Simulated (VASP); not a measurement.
# A VASP study of MnSi (Brownleeite) (optB86b-vdW + U): structure first, properties next

How well does optB86b-vdW + U reproduce what experiment finds for MnSi (Brownleeite)? The cell is relaxed first, and properties follow on it. The steps: relaxing cell and atoms (optB86b-vdW + U), second relaxation, single point with fields (optB86b-vdW + U), bands along the symmetry lines (optB86b-vdW + U), total and projected DOS (optB86b-vdW + U), vibrations at Γ (optB86b-vdW + U), volume scan with optB86b-vdW + U, fit for optB86b-vdW + U and independent-particle dielectric function (optB86b-vdW + U). The start is a cell from a database of measured crystal structures.

Method: optB86b-vdW, DFT+U (Mn d 4 eV), spin-polarised from a ferromagnetic start; plane waves and PAW (Mn_pv, Si), in VASP 6.6.1.

**Measured values to reproduce.**

“Strain in epitaxial MnSi films on Si(111) in the thick film limit studied by polarization-dependent extended x-ray absorption fine structure” (2016, arxiv:1611.07736) quotes from earlier work for MnSi, B20 cubic (bulk, quoted from literature, 300 K): lattice constant a 4.556 Å [literature room-temperature value quoted as background].

For MnSi, cubic B20 (cleaved single crystal, RRR about 100, 17 K), “A Raman study of the temperature and magnetic field dependence of electronic and lattice properties in MnSi” (2014, arxiv:1401.2003) gives, by Raman scattering, 532.3 nm: Raman mode (E (lower)) 196.9 ± 0.2 cm⁻¹ [measured in the helimagnetic phase below TC]; Raman mode (E (upper)) 323.4 ± 0.2 cm⁻¹ [measured in the helimagnetic phase below TC].

“Understanding the muSR spectra of MnSi without magnetic polarons” (2014, arxiv:1405.0140) quotes from earlier work for MnSi, cubic B20 (bulk crystal, 0 K): moment of Mn (static ordered moment per Mn, T to 0 K) about 0.4 μB [Rounded literature value for the low-temperature limit].

**1. Starting point**

Before any relaxation, the start is as follows. Symmetry: P2_13, No. 198, cubic system. The conventional cell has a = 4.556 Å, b = 4.556 Å, c = 4.556 Å, α = 90.00°, β = 90.00°, γ = 90.00°. Nearest to Mn lie 7 Si at 2.30 to 2.53 Å. Si has 7 Mn at 2.30 to 2.53 Å nearest. Farther neighbours are not listed.

**2. Relaxing cell and atoms (optB86b-vdW + U)**

The start need not lie at this functional's minimum. ISIF = 3 frees volume, shape and positions, and EDIFFG sets the threshold on forces and stress at which the search stops. optB86b-vdW pairs nonlocal correlation with a less repulsive exchange of B86b form. LUSE_VDW switches on a nonlocal correlation term for dispersion. A Hubbard U penalises fractional filling of the localised shell, which semilocal functionals favour.

Contents of INCAR:

```
SYSTEM = MnSi
PREC = Accurate
ENCUT = 400
EDIFF = 1E-06
NELM = 100
ISMEAR = 0
SIGMA = 0.05
LREAL = .FALSE.
ALGO = Normal
GGA = MK
AGGAC = 0
LUSE_VDW = .TRUE.
PARAM1 = 0.1234
PARAM2 = 1
LASPH = .TRUE.
NBANDS = 56
ISPIN = 2
MAGMOM = 4 4 4 4 0 0 0 0
LDAU = .TRUE.
LDAUTYPE = 2
LDAUL = 2 -1
LDAUU = 4 0
LDAUJ = 0 0
LDAUPRINT = 1
LMAXMIX = 4
LORBIT = 11
LWAVE = .FALSE.
LCHARG = .FALSE.
KPAR = 4
IBRION = 2
NSW = 60
ISIF = 3
EDIFFG = -0.01
```

Contents of POSCAR:

```
MnSi
1.0
    4.5564300000      0.0000000000      0.0000000000
    0.0000000000      4.5564300000      0.0000000000
    0.0000000000      0.0000000000      4.5564300000
Mn Si
4 4
Direct
    0.1381000000      0.1381000000      0.1381000000
    0.3619000000      0.8619000000      0.6381000000
    0.6381000000      0.3619000000      0.8619000000
    0.8619000000      0.6381000000      0.3619000000
    0.8462000000      0.8462000000      0.8462000000
    0.6538000000      0.1538000000      0.3462000000
    0.3462000000      0.6538000000      0.1538000000
    0.1538000000      0.3462000000      0.6538000000
```

Contents of KPOINTS:

```
Automatic mesh
0
Gamma
5 5 5
0 0 0
```

PAW data sets: Mn_pv and Si (PBE family, release 64).

On the command line:

```sh
$ mpirun -np 4 vasp_std
```

Log:

```text
[banner, memory and clock lines left out]
running    4 mpi-ranks, on    1 nodes
 distrk:  each k-point on    1 cores,    4 groups
 distr:  one band on    1 cores,    1 groups

 POSCAR found type information on POSCAR MnSi
 POSCAR found :  2 types and       8 ions
|                                                                             |
|               ----> ADVICE to this user running VASP <----                  |
|                                                                             |
|     You have switched on vdW-DFT.                                           |
|     This routine was written and supplied by Jiri Klimes. We recommend      |
|     that you carefully read and cite the following publications:            |
|       J. Klimes, D.R. Bowler, A. Michelides                                 |
|          J. Phys.: Cond Matt. 22 022201 (2010)                              |
|       J. Klimes, D.R. Bowler, A. Michelides                                 |
|          Phys. Rev. B. 83, 195131 (2011)                                    |
|     and references therein.                                                 |
|                                                                             |

|                                                                             |
|               ----> ADVICE to this user running VASP <----                  |
|                                                                             |
|     You enforced a specific xc type in the INCAR file but a different       |
|     [... a line on the potential file left out ...]
|     I HOPE YOU KNOW WHAT YOU ARE DOING!                                     |
|                                                                             |

 LDA part: xc-table for (Slater+PW92), standard interpolation
 POSCAR, INCAR and KPOINTS ok, starting setup
 FFT: planning ... GRIDC
 FFT: planning ... GRID_SOFT
 FFT: planning ... GRID
 WAVECAR not read
 entering main loop
       N       E                     dE             d eps       ncg     rms          rms(c)
DAV:   1     0.744866438925E+03    0.74487E+03   -0.30193E+04  2520   0.122E+03
DAV:   2     0.196491940937E+02   -0.72522E+03   -0.68001E+03  2464   0.393E+02
DAV:   3    -0.311471474658E+02   -0.50796E+02   -0.49047E+02  2696   0.117E+02
DAV:   4    -0.321885665081E+02   -0.10414E+01   -0.10369E+01  2832   0.166E+01
DAV:   5    -0.322041198970E+02   -0.15553E-01   -0.15551E-01  2728   0.219E+00    0.358E+01
DAV:   6    -0.318500396450E+02    0.35408E+00   -0.39021E+01  2680   0.568E+01    0.264E+01
DAV:   7    -0.287258187805E+02    0.31242E+01   -0.12921E+01  2688   0.326E+01    0.996E+00
DAV:   8    -0.287877904670E+02   -0.61972E-01   -0.61019E-01  2792   0.295E+00    0.516E+00
DAV:   9    -0.287855081545E+02    0.22823E-02   -0.15918E-01  2744   0.279E+00    0.193E+00
DAV:  10    -0.287905469146E+02   -0.50388E-02   -0.33852E-02  2848   0.112E+00    0.973E-01
DAV:  11    -0.287912740839E+02   -0.72717E-03   -0.35301E-03  2960   0.428E-01    0.362E-01
DAV:  12    -0.287917492966E+02   -0.47521E-03   -0.11602E-03  2872   0.139E-01    0.142E-01
DAV:  13    -0.287919179446E+02   -0.16865E-03   -0.18543E-04  2832   0.799E-02    0.500E-02
DAV:  14    -0.287919266868E+02   -0.87422E-05   -0.40076E-05  2680   0.318E-02    0.281E-02
DAV:  15    -0.287919383352E+02   -0.11648E-04   -0.82359E-06  2776   0.153E-02    0.126E-02
DAV:  16    -0.287919416653E+02   -0.33301E-05   -0.36997E-06  2080   0.825E-03    0.587E-03
DAV:  17    -0.287919425123E+02   -0.84695E-06   -0.98576E-07  1640   0.444E-03
   1 F= -.28791943E+02 E0= -.28789510E+02  d E =-.287919E+02  mag=    10.2233
 curvature:   0.00 expect dE= 0.000E+00 dE for cont linesearch  0.000E+00
 trial: gam= 0.00000 g(F)=  0.587E-01 g(S)=  0.161E+01 ort = 0.000E+00 (trialstep = 0.100E+01)
 search vector abs. value=  0.167E+01
 bond charge predicted
       N       E                     dE             d eps       ncg     rms          rms(c)
DAV:   1    -0.734157960254E+02   -0.44624E+02   -0.46347E+02  2504   0.205E+02    0.746E+01
DAV:   2    -0.934094037370E+02   -0.19994E+02   -0.56837E+02  2704   0.171E+02    0.757E+01
DAV:   3    -0.243333293446E+02    0.69076E+02   -0.10487E+02  2504   0.775E+01    0.269E+01
DAV:   4    -0.270768620035E+02   -0.27435E+01   -0.10192E+01  2560   0.158E+01    0.183E+01
DAV:   5    -0.293123409917E+02   -0.22355E+01   -0.20476E+00  3248   0.102E+01    0.725E+00
DAV:   6    -0.296187295821E+02   -0.30639E+00   -0.11547E+00  3064   0.529E+00    0.296E+00
DAV:   7    -0.296119566435E+02    0.67729E-02   -0.31289E-01  2664   0.295E+00    0.270E+00
DAV:   8    -0.296630289226E+02   -0.51072E-01   -0.41656E-02  2960   0.137E+00    0.109E+00
DAV:   9    -0.296667811666E+02   -0.37522E-02   -0.11419E-02  2904   0.665E-01    0.570E-01
DAV:  10    -0.296700118965E+02   -0.32307E-02   -0.45205E-03  2776   0.451E-01    0.523E-01
DAV:  11    -0.296719208200E+02   -0.19089E-02   -0.14721E-03  2808   0.298E-01    0.191E-01
DAV:  12    -0.296720017791E+02   -0.80959E-04   -0.38581E-04  2800   0.104E-01    0.133E-01
DAV:  13    -0.296722073651E+02   -0.20559E-03   -0.23526E-04  3072   0.108E-01    0.584E-02
DAV:  14    -0.296722165193E+02   -0.91542E-05   -0.32691E-05  2648   0.335E-02    0.246E-02
DAV:  15    -0.296722207853E+02   -0.42659E-05   -0.69049E-06  2688   0.205E-02    0.106E-02
DAV:  16    -0.296722217818E+02   -0.99658E-06   -0.18855E-06  1712   0.824E-03
   2 F= -.29672222E+02 E0= -.29667825E+02  d E =-.880279E+00  mag=    13.3853
[... from here on, the cycles between the ionic steps are left out ...]
   3 F= -.29753449E+02 E0= -.29751719E+02  d E =-.961507E+00  mag=    14.2232
   4 F= -.29759844E+02 E0= -.29756968E+02  d E =-.967901E+00  mag=    14.0810
   5 F= -.29760063E+02 E0= -.29755995E+02  d E =-.968121E+00  mag=    13.9754
   6 F= -.29760637E+02 E0= -.29755742E+02  d E =-.968694E+00  mag=    13.8076
   7 F= -.29751432E+02 E0= -.29747882E+02  d E =-.959490E+00  mag=    13.5518
   8 F= -.29761978E+02 E0= -.29757355E+02  d E =-.970036E+00  mag=    13.6515
   9 F= -.29762812E+02 E0= -.29759182E+02  d E =-.970870E+00  mag=    13.5533
  10 F= -.29763637E+02 E0= -.29759778E+02  d E =-.971694E+00  mag=    13.5659
  11 F= -.29766177E+02 E0= -.29762433E+02  d E =-.254049E-02  mag=    13.5651
  12 F= -.29767813E+02 E0= -.29764217E+02  d E =-.417612E-02  mag=    13.5641
  13 F= -.29766820E+02 E0= -.29763545E+02  d E =-.318346E-02  mag=    13.5623
  14 F= -.29768105E+02 E0= -.29764613E+02  d E =-.446806E-02  mag=    13.5634
 curvature:  -0.38 expect dE=-0.116E-04 dE for cont linesearch -0.809E-07
 ZBRENT: interpolating
 opt :   3.0905  next Energy=   -29.768105 (dE=-0.447E-02)
 bond charge predicted
       N       E                     dE             d eps       ncg     rms          rms(c)
DAV:   1    -0.297680255189E+02    0.78980E-04   -0.22065E-03  3384   0.936E-01    0.482E-02
DAV:   2    -0.297681006250E+02   -0.75106E-04   -0.70175E-04  2608   0.140E-01    0.201E-02
DAV:   3    -0.297681036059E+02   -0.29809E-05   -0.20607E-05  2688   0.325E-02    0.833E-03
DAV:   4    -0.297681036457E+02   -0.39810E-07   -0.10152E-06  1464   0.542E-03
  15 F= -.29768104E+02 E0= -.29764603E+02  d E =-.446694E-02  mag=    13.5635
 curvature:  -1.57 expect dE=-0.461E-04 dE for cont linesearch -0.715E-06
 trial: gam= 0.01035 g(F)=  0.236E-04 g(S)=  0.576E-05 ort = 0.360E-04 (trialstep = 0.147E+01)
 search vector abs. value=  0.304E-04
 reached required accuracy - stopping structural energy minimisation
```

Elapsed: 7.2 min, on 4 MPI ranks of Intel Xeon 6975P-C (Granite Rapids), shared host; peak memory 1.6 GiB.

The logs omit lines about the potential files and the build; timing stands in the text.

[end of part 1 of 11]

[Lines on the potential files, build, host, timing and source positions are cut from VASP's logs without a mark.]

[Logs are printed without paths, hosts, clocks, repeated set-up lines and the standing remarks that a program may print on its own settings, such as how far it seeks lower states.]

[Hosts, paths, dates, database ids (printed as entryN), source tags and the programs' standing remarks are cut or masked in the printed files.]

[A measured line is paired with the nearest computed mode of its activity, which favours agreement.]

[In band tables of VASP the shares of atoms and orbitals are scaled to a sum of 1 inside the atoms' spheres.]
